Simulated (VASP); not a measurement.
# LaSi2Pt2 (P4/nmm) in VASP: notebook, part 2 of 3

VASP 6.6.1. Earlier steps stand in the parts before.

**3. Single point, PBEsol**

This run uses another cell than the first one, of 16.93 Å³/atom.

Contents of INCAR:

```
ALGO = Normal
EDIFF = 1E-6
ENCUT = 520
GGA = PS
ISIF = 2
ISMEAR = -1
LASPH = True
LCHARG = False
LREAL = False
LWAVE = False
NBANDS = 50
NELM = 60
PREC = Accurate
SIGMA = 0.1
```

Contents of KPOINTS:

```
k-points
0
Gamma
  6 6 3
```

Contents of POSCAR:

```
LaSi2Pt2
1.0
    4.1954822194      0.0000000000      0.0000000000
    0.0000000000      4.1954822194      0.0000000000
    0.0000000000      0.0000000000      9.6155926820
La Si Pt
2 4 4
Direct
    0.0000000000      0.5000000000      0.2560500000
    0.5000000000      0.0000000000      0.7439500000
    0.0000000000      0.0000000000      0.5000000000
    0.5000000000      0.5000000000      0.5000000000
    0.0000000000      0.5000000000      0.8718400000
    0.5000000000      0.0000000000      0.1281600000
    0.0000000000      0.0000000000      0.0000000000
    0.5000000000      0.5000000000      0.0000000000
    0.0000000000      0.5000000000      0.6204600000
    0.5000000000      0.0000000000      0.3795400000
```

Potentials or basis: VASP PAW PBE potentials, release 64 (La, Si, Pt).

The run is started by

```bash
$ cat potpaw_PBE.64/La/POTCAR potpaw_PBE.64/Si/POTCAR potpaw_PBE.64/Pt/POTCAR > POTCAR
$ mpirun -np 1 vasp_std > vasp.out
```

OUTCAR:

```text
EDIFF = 1E-6
   ENCUT = 520
   GGA = PS
   ISIF = 2
   ISMEAR = -1
   LASPH = True
   LREAL = False
   NELM = 60
   PREC = Accurate

 ion  position               nearest neighbor table
   1  0.000  0.500  0.256-   3 3.15   4 3.15   3 3.15   4 3.15  10 3.20  10 3.20  10 3.20  10 3.20
                             6 3.21   6 3.21   6 3.21   6 3.21   8 3.23   8 3.23   7 3.23   7 3.23
   2  0.500  0.000  0.744-   3 3.15   4 3.15   4 3.15   3 3.15   9 3.20   9 3.20   9 3.20   9 3.20
                             5 3.21   5 3.21   5 3.21   5 3.21   7 3.23   8 3.23   7 3.23   8 3.23
   3  0.000  0.000  0.500-   9 2.40  10 2.40   9 2.40  10 2.40   4 2.97   4 2.97   4 2.97   4 2.97
[... 1288 lines left out ...]
  external PRESSURE =     104.7166599 kB  Pullay stress =       0.0000000 kB

 VOLUME and BASIS-vectors are now :
 -----------------------------------------------------------------------------
  energy-cutoff  :      520.00
  volume of cell :      169.25
      direct lattice vectors                 reciprocal lattice vectors
     4.195482219  0.000000000  0.000000000     0.238351624  0.000000000  0.000000000
     0.000000000  4.195482219  0.000000000     0.000000000  0.238351624  0.000000000
     0.000000000  0.000000000  9.615592682     0.000000000  0.000000000  0.103997750

 POSITION                                       TOTAL-FORCE (eV/Angst)
 -----------------------------------------------------------------------------------
      0.00000      2.09774      2.46207         0.000000      0.000000     -0.038555
      2.09774      0.00000      7.15352        -0.000000     -0.000000      0.038555
      0.00000      0.00000      4.80780         0.000000     -0.000000     -0.000000
      2.09774      2.09774      4.80780         0.000000      0.000000     -0.000000
      0.00000      2.09774      8.38326         0.000000     -0.000000     -0.551950
      2.09774      0.00000      1.23233        -0.000000      0.000000      0.551950
      0.00000      0.00000      0.00000         0.000000     -0.000000     -0.000000
      2.09774      2.09774      0.00000         0.000000     -0.000000     -0.000000
      0.00000      2.09774      5.96609        -0.000000     -0.000000      0.362148
      2.09774      0.00000      3.64950         0.000000      0.000000     -0.362148
 -----------------------------------------------------------------------------------
    total drift:                                0.000000     -0.000000     -0.000000

  FREE ENERGIE OF THE ION-ELECTRON SYSTEM (eV)
  ---------------------------------------------------
  free  energy   TOTEN  =       -72.9987389901 eV

  energy  without entropy=      -72.8271551070  energy(sigma->0) =      -72.91294705
```

OSZICAR:

```text
N       E                     dE             d eps       ncg     rms          rms(c)
DAV:   1     0.748078490553E+03    0.74808E+03   -0.30178E+04  2064   0.214E+03
DAV:   2     0.110390242142E+03   -0.63769E+03   -0.58025E+03  2224   0.426E+02
DAV:   3    -0.462231594421E+02   -0.15661E+03   -0.14152E+03  2698   0.185E+02
DAV:   4    -0.764090448282E+02   -0.30186E+02   -0.27880E+02  3590   0.838E+01
DAV:   5    -0.792523074261E+02   -0.28433E+01   -0.27305E+01  3568   0.240E+01    0.289E+01
DAV:   6    -0.757131704900E+02    0.35391E+01   -0.87202E+01  3416   0.446E+01    0.173E+01
DAV:   7    -0.731274058289E+02    0.25858E+01   -0.19191E+01  3288   0.294E+01    0.688E+00
DAV:   8    -0.731068252024E+02    0.20581E-01   -0.36729E+00  3296   0.971E+00    0.382E+00
DAV:   9    -0.730000559179E+02    0.10677E+00   -0.47308E-01  3304   0.414E+00    0.842E-01
DAV:  10    -0.729984452013E+02    0.16107E-02   -0.63246E-02  3392   0.139E+00    0.467E-01
DAV:  11    -0.729988009887E+02   -0.35579E-03   -0.13290E-02  3440   0.747E-01    0.270E-01
DAV:  12    -0.729986439638E+02    0.15702E-03   -0.44442E-03  3336   0.434E-01    0.984E-02
DAV:  13    -0.729986581414E+02   -0.14178E-04   -0.71257E-04  3224   0.152E-01    0.471E-02
DAV:  14    -0.729987319288E+02   -0.73787E-04   -0.39740E-04  3616   0.100E-01    0.310E-02
DAV:  15    -0.729987296846E+02    0.22442E-05   -0.59458E-05  3216   0.494E-02    0.145E-02
DAV:  16    -0.729987371656E+02   -0.74810E-05   -0.90785E-05  3072   0.414E-02    0.722E-03
DAV:  17    -0.729987387298E+02   -0.15642E-05   -0.14032E-05  3128   0.233E-02    0.364E-03
DAV:  18    -0.729987389901E+02   -0.26027E-06   -0.19641E-06  1920   0.729E-03
   1 F= -.72998739E+02 E0= -.72912947E+02  d E =-.171584E+00
```

Wall time 2 min (1 thread of Intel Xeon 6975P-C (Granite Rapids), shared host); peak memory 0.36 GiB.

Results:

```yaml
Free_energy: -72.9987 eV
Pressure: 10.5 GPa
Largest_force: 0.552 eV/Å
Band_gap_on_the_k_mesh: zero (bands 39 and 40 overlap by 2.32 eV)
```

Forces on the atoms (eV/Å):
```
La   0.000  0.000 -0.039
La   0.000  0.000  0.039
Si   0.000  0.000  0.000
Si   0.000  0.000  0.000
Si   0.000  0.000 -0.552
Si   0.000  0.000  0.552
Pt   0.000  0.000  0.000
Pt   0.000  0.000  0.000
Pt   0.000  0.000  0.362
Pt   0.000  0.000 -0.362
```

Caveat: the cell stands under pressure; the PAW data sets were made with another functional, which shifts forces and pressure a little; spin-orbit coupling is left out, which moves the levels of the heavy elements.

**4. Single point, PBEsol**

This run uses another cell than the first one, of 17.38 Å³/atom.

Contents of INCAR:

```
SYSTEM = LaSi2Pt2
PREC     = Accurate       ! precision mode
ENCUT    = 520            ! plane-wave cutoff, eV
EDIFF    = 1E-6           ! SCF threshold, eV
ISMEAR   = -1             ! smearing method
SIGMA    = 0.1            ! smearing width, eV
LREAL    = .False.        ! projectors in reciprocal space
LASPH    = .True.         ! aspherical terms in the spheres
NELM     = 60             ! most SCF steps
ALGO     = Normal         ! electronic algorithm
ISIF     = 2              ! what is computed and relaxed
LWAVE    = .False.        ! write WAVECAR
LCHARG   = .False.        ! write CHGCAR
GGA      = PS             ! functional
NBANDS   = 50             ! bands
```

Contents of KPOINTS:

```
Automatic mesh
0
Gamma
  6 6 3
  0 0 0
```

Changes to POSCAR since step 3:

```diff
@@ -2,5 +2,5 @@
 1.0
-    4.1954822194      0.0000000000      0.0000000000
-    0.0000000000      4.1954822194      0.0000000000
-    0.0000000000      0.0000000000      9.6155926820
+    4.2329438643      0.0000000000      0.0000000000
+    0.0000000000      4.2329438643      0.0000000000
+    0.0000000000      0.0000000000      9.7014507310
 La Si Pt
```

The run is started by

```bash
$ cat potpaw_PBE.64/La/POTCAR potpaw_PBE.64/Si/POTCAR potpaw_PBE.64/Pt/POTCAR > POTCAR
$ mpirun -np 1 vasp_std > vasp.out
```

Wall time 2 min (1 thread of Intel Xeon 6975P-C (Granite Rapids), shared host); peak memory 0.36 GiB.

The run converged. Its results:

| Quantity | Value |
| --- | --- |
| Free energy | -73.2224 eV |
| Pressure | 5.2 GPa |
| Largest force | 0.385 eV/Å |
| Band gap on the k mesh | zero (bands 39 and 40 overlap by 2.30 eV) |

Forces in eV/Å, atoms in the order of the input:
```
La   0.000  0.000 -0.049
La   0.000  0.000  0.049
Si   0.000  0.000  0.000
Si   0.000  0.000  0.000
Si   0.000  0.000 -0.385
Si   0.000  0.000  0.385
Pt   0.000  0.000  0.000
Pt   0.000  0.000  0.000
Pt   0.000  0.000  0.219
Pt   0.000  0.000 -0.219
```

Levels at points of the mesh, in eV from the Fermi level:
```tsv
k point	band 36	band 37	band 38	band 39	band 40	band 41
(0.00, 0.00, 0.00)	-0.88	-0.88	0.32	0.86	1.02	1.68
(0.50, 0.00, 0.00)	-0.95	-0.61	-0.61	0.03	0.03	1.68
(0.50, 0.50, 0.00)	-2.23	-2.00	-2.00	-0.95	-0.95	-0.55
```

Caveat: the cell stands under pressure; the PAW data sets were made with another functional, which shifts forces and pressure a little; spin-orbit coupling is left out, which moves the levels of the heavy elements.

**5. Single point, PBEsol**

This run uses another cell than the first one, of 17.84 Å³/atom.

Contents of INCAR:

```
PREC = Accurate ; ENCUT = 520
EDIFF = 1E-6 ; ISMEAR = -1
SIGMA = 0.1 ; LREAL = False
LASPH = True ; NELM = 100
ALGO = Normal ; ISIF = 2
LWAVE = False ; LCHARG = False
GGA = PS ; NBANDS = 50
```

Contents of KPOINTS:

```
Automatic mesh
0
Gamma
  6 6 3
```

Changes to POSCAR since step 4:

```diff
@@ -2,5 +2,5 @@
 1.0
-    4.2329438643      0.0000000000      0.0000000000
-    0.0000000000      4.2329438643      0.0000000000
-    0.0000000000      0.0000000000      9.7014507310
+    4.2697539194      0.0000000000      0.0000000000
+    0.0000000000      4.2697539194      0.0000000000
+    0.0000000000      0.0000000000      9.7858154067
 La Si Pt
```

Potentials or basis: VASP PAW PBE potentials, release 64 (La, Si, Pt).

The run is started by

```bash
$ cat potpaw_PBE.64/La/POTCAR potpaw_PBE.64/Si/POTCAR potpaw_PBE.64/Pt/POTCAR > POTCAR
$ mpirun -np 1 vasp_std > vasp.out
```

OUTCAR:

```text
PREC = Accurate
   ENCUT = 520
   EDIFF = 1E-6
   ISMEAR = -1
   LREAL = False
   LASPH = True
   NELM = 100
   ISIF = 2
   GGA = PS

 ion  position               nearest neighbor table
   1  0.000  0.500  0.256-   3 3.20   4 3.20   3 3.20   4 3.20  10 3.25  10 3.25  10 3.25  10 3.25
                             6 3.27   6 3.27   6 3.27   6 3.27   8 3.29   8 3.29   7 3.29   7 3.29
   2  0.500  0.000  0.744-   3 3.20   4 3.20   4 3.20   3 3.20   9 3.25   9 3.25   9 3.25   9 3.25
                             5 3.27   5 3.27   5 3.27   5 3.27   7 3.29   8 3.29   7 3.29   8 3.29
   3  0.000  0.000  0.500-   9 2.44  10 2.44   9 2.44  10 2.44   4 3.02   4 3.02   4 3.02   4 3.02
                             2 3.20   1 3.20   2 3.20   1 3.20
   4  0.500  0.500  0.500-   9 2.44  10 2.44  10 2.44   9 2.44   3 3.02   3 3.02   3 3.02   3 3.02
                             1 3.20   2 3.20   2 3.20   1 3.20
   5  0.000  0.500  0.872-   9 2.46   8 2.48   7 2.48   7 2.48   8 2.48   2 3.27   2 3.27   2 3.27
                             2 3.27
   6  0.500  0.000  0.128-  10 2.46   8 2.48   7 2.48   8 2.48   7 2.48   1 3.27   1 3.27   1 3.27
                             1 3.27
   7  0.000  0.000  0.000-   5 2.48   6 2.48   5 2.48   6 2.48   8 3.02   8 3.02   8 3.02   8 3.02
                             2 3.29   1 3.29   2 3.29   1 3.29
   8  0.500  0.500  0.000-   5 2.48   6 2.48   6 2.48   5 2.48   7 3.02   7 3.02   7 3.02   7 3.02
                             1 3.29   2 3.29   2 3.29   1 3.29
   9  0.000  0.500  0.620-   3 2.44   4 2.44   3 2.44   4 2.44   5 2.46   2 3.25   2 3.25   2 3.25
                             2 3.25   1 3.57
  10  0.500  0.000  0.380-   3 2.44   4 2.44   4 2.44   3 2.44   6 2.46   1 3.25   1 3.25   1 3.25
                             1 3.25   2 3.57

  LATTYP: Found a simple tetragonal cell.
 ALAT       =     4.2697539194
 C/A-ratio  =     2.2918921304

  Lattice vectors:

 A1 = (   4.2697539194,   0.0000000000,   0.0000000000)
 A2 = (   0.0000000000,   4.2697539194,   0.0000000000)
 A3 = (   0.0000000000,   0.0000000000,   9.7858154067)

Analysis of symmetry for initial positions (statically):
=====================================================================
 Subroutine PRICEL returns:
 Original cell was already a primitive cell.

 Routine SETGRP: Setting up the symmetry group for a
 simple tetragonal supercell.

 Subroutine GETGRP returns: Found 16 space group operations
 (whereof  8 operations were pure point group operations)
 out of a pool of 16 trial point group operations.

The static configuration has the point symmetry D_2d.
 The point group associated with its full space group is D_4h.

Analysis of symmetry for dynamics (positions and initial velocities):
=====================================================================
 Subroutine PRICEL returns:
 Original cell was already a primitive cell.

 Routine SETGRP: Setting up the symmetry group for a
 simple tetragonal supercell.

 Subroutine GETGRP returns: Found 16 space group operations
 (whereof  8 operations were pure point group operations)
 out of a pool of 16 trial point group operations.

The dynamic configuration has the point symmetry D_2d.
 The point group associated with its full space group is D_4h.

 Subroutine INISYM returns: Found 16 space group operations
 (whereof  8 operations are pure point group operations),
 and found     1 'primitive' translations

----------------------------------------------------------------------------------------

                                     Primitive cell

  volume of cell :     178.4032

  direct lattice vectors                    reciprocal lattice vectors
     4.269753919  0.000000000  0.000000000     0.234205535  0.000000000  0.000000000
     0.000000000  4.269753919  0.000000000     0.000000000  0.234205535  0.000000000
[... 86 lines left out ...]
 SYSTEM =  unknown system
   PREC   = accura    normal or accurate (medium, high low for compatibility)
   ISTART =      0    job   : 0-new  1-cont  2-samecut
   ICHARG =      2    charge: 1-file 2-atom 10-const
   ISPIN  =      1    spin polarized calculation?
   LNONCOLLINEAR =      F non collinear calculations
   LSORBIT =      F    spin-orbit coupling
   LASPH  =      T    aspherical Exc in radial PAW
   ENCUT  =  520.0 eV  38.22 Ry    6.18 a.u.   7.94  7.94 18.20*2*pi/ulx,y,z
   NELM   =    100;   NELMIN=  2; NELMDL= -5     # of ELM steps
   EDIFF  = 0.1E-05   stopping-criterion for ELM
   LREAL  =      F    real-space projection
   EDIFFG = 0.1E-04   stopping-criterion for IOM
   NSW    =      0    number of steps for IOM
   IBRION =     -1    ionic relax: 0-MD 1-quasi-New 2-CG
   NFREE  =      0    steps in history (QN), initial steepest desc. (CG)
   ISIF   =      2    stress and relaxation
   ISYM   =      2    0-nonsym 1-usesym 2-fastsym
   POTIM  = 0.5000    time-step for ionic-motion
   TEBEG  =    0.0;   TEEND  =   0.0 temperature during run
   PSTRESS=    0.0 pullay stress
   NELECT =      78.0000    total number of electrons
   NUPDOWN=      -1.0000    fix difference up-down
   EMIN   =  10.00;   EMAX   =-10.00  energy-range for DOS
   EFERMI =   0.00;   METHOD = LEGACY
   ISMEAR =    -1;   SIGMA  =   0.10  broadening in eV -4-tet -1-fermi 0-gaus
   EFERMI_NEDOS =   21; number of points for ismear=-14 and -15
   IALGO  =     38    algorithm
   IMIX   =      4    mixing-type and parameters
     AMIX     =   0.40;   BMIX     =  1.00
     AMIX_MAG =   1.60;   BMIX_MAG =  1.00
  volume/ion in A,a.u.               =      17.84       120.39
  Fermi-wavevector in a.u.,A,eV,Ry     =   1.242526  2.348034 21.005636  1.543871
  Thomas-Fermi vector in A             =   2.376877
   LORBIT       =      0    0 simple, 1 ext, 2 COOP (PROOUT), +10 PAW based schemes
   GGA     = PS    functional components
   LHFCALC =     F    Hartree Fock is set to
   AEXX    =    0.0000 exact exchange contribution
   IVDW    =     0    specifies the selected vdW correction
   LEPSILON=     F    determine dielectric tensor
   LRPA    =     F    only Hartree local field effects (RPA)
 non-spin polarized calculation
  energy-cutoff  :      520.00
  volume of cell :      178.40
 maximum number of plane-waves:      4826
 NGX is ok and might be reduce to    32
   NGX = 15   NGY = 15   NGZ = 37

 number of electron      78.0000001 magnetization

 Free energy of the ion-electron system (eV)
  ---------------------------------------------------
  ext. energy  EPLUGINS =         0.00000000
  ---------------------------------------------------
  free energy    TOTEN  =       -73.30584518 eV

  energy without entropy =      -73.13120560  energy(sigma->0) =      -73.21852539

 E-fermi :  10.2560     XC(G=0): -11.7705

 val. band max:       10.2504468273   @ k =   0.5000   0.1667   0.3333
 cond. band min:      10.2839725271   @ k =   0.5000   0.0000   0.0000
 fundamental gap:      0.0335256998
 Fermi energy:        10.2559647231

 k-point     1 :       0.0000    0.0000    0.0000
  band No.  band energies     occupation
      1     -21.8291      2.00000
      2     -21.8257      2.00000
      3      -6.0414      2.00000
      4      -5.8294      2.00000
      5      -5.5461      2.00000
      6      -5.5461      2.00000
[... 1049 lines left out ...]
     49      13.0179      0.00000
     50      13.0279      0.00000

------------------------ aborting loop because EDIFF is reached ----------------------------------------

  FORCE on cell =-STRESS in cart. coord.  units (eV):
  Direction    XX          YY          ZZ          XY          YZ          ZX
  --------------------------------------------------------------------------------------
  -------------------------------------------------------------------------------------
  Total        0.7149741      0.7149741      0.7096948      0.0000000      0.0000000      0.0000000
  in kB        6.4209336      6.4209336      6.3735221      0.0000000      0.0000000      0.0000000
  external PRESSURE =       6.4051298 kB  Pullay stress =       0.0000000 kB

 VOLUME and BASIS-vectors are now :
 -----------------------------------------------------------------------------
  energy-cutoff  :      520.00
  volume of cell :      178.40
      direct lattice vectors                 reciprocal lattice vectors
     4.269753919  0.000000000  0.000000000     0.234205535  0.000000000  0.000000000
     0.000000000  4.269753919  0.000000000     0.000000000  0.234205535  0.000000000
     0.000000000  0.000000000  9.785815407     0.000000000  0.000000000  0.102188725

 POSITION                                       TOTAL-FORCE (eV/Angst)
 -----------------------------------------------------------------------------------
      0.00000      2.13488      2.50566         0.000000     -0.000000     -0.059578
      2.13488      0.00000      7.28016        -0.000000      0.000000      0.059578
      0.00000      0.00000      4.89291         0.000000      0.000000     -0.000000
      2.13488      2.13488      4.89291         0.000000      0.000000     -0.000000
      0.00000      2.13488      8.53167         0.000000      0.000000     -0.235932
      2.13488      0.00000      1.25415         0.000000      0.000000      0.235932
      0.00000      0.00000      0.00000         0.000000      0.000000     -0.000000
      2.13488      2.13488      0.00000         0.000000     -0.000000     -0.000000
      0.00000      2.13488      6.07171         0.000000      0.000000      0.090532
      2.13488      0.00000      3.71411        -0.000000      0.000000     -0.090532
 -----------------------------------------------------------------------------------
    total drift:                                0.000000     -0.000000     -0.000000

  FREE ENERGIE OF THE ION-ELECTRON SYSTEM (eV)
  ---------------------------------------------------
  free  energy   TOTEN  =       -73.3058451789 eV

  energy  without entropy=      -73.1312055958  energy(sigma->0) =      -73.21852539
```

Run time: 2.5 min. Hardware: 1 thread of Intel Xeon 6975P-C (Granite Rapids), shared host; peak memory 0.37 GiB.

Results:

- Free energy: -73.3058 eV
- Pressure: 0.6 GPa
- Largest force: 0.236 eV/Å
- Band gap on the k mesh: zero (bands 39 and 40 overlap by 2.27 eV)

Forces in eV/Å, atoms in the order of the input:
```
La   0.000  0.000 -0.060
La   0.000  0.000  0.060
Si   0.000  0.000  0.000
Si   0.000  0.000  0.000
Si   0.000  0.000 -0.236
Si   0.000  0.000  0.236
Pt   0.000  0.000  0.000
Pt   0.000  0.000  0.000
Pt   0.000  0.000  0.091
Pt   0.000  0.000 -0.091
```

Caveat: the PAW data sets were made with another functional, which shifts forces and pressure a little; spin-orbit coupling is left out, which moves the levels of the heavy elements.

(Continued in part 3 of 3.)
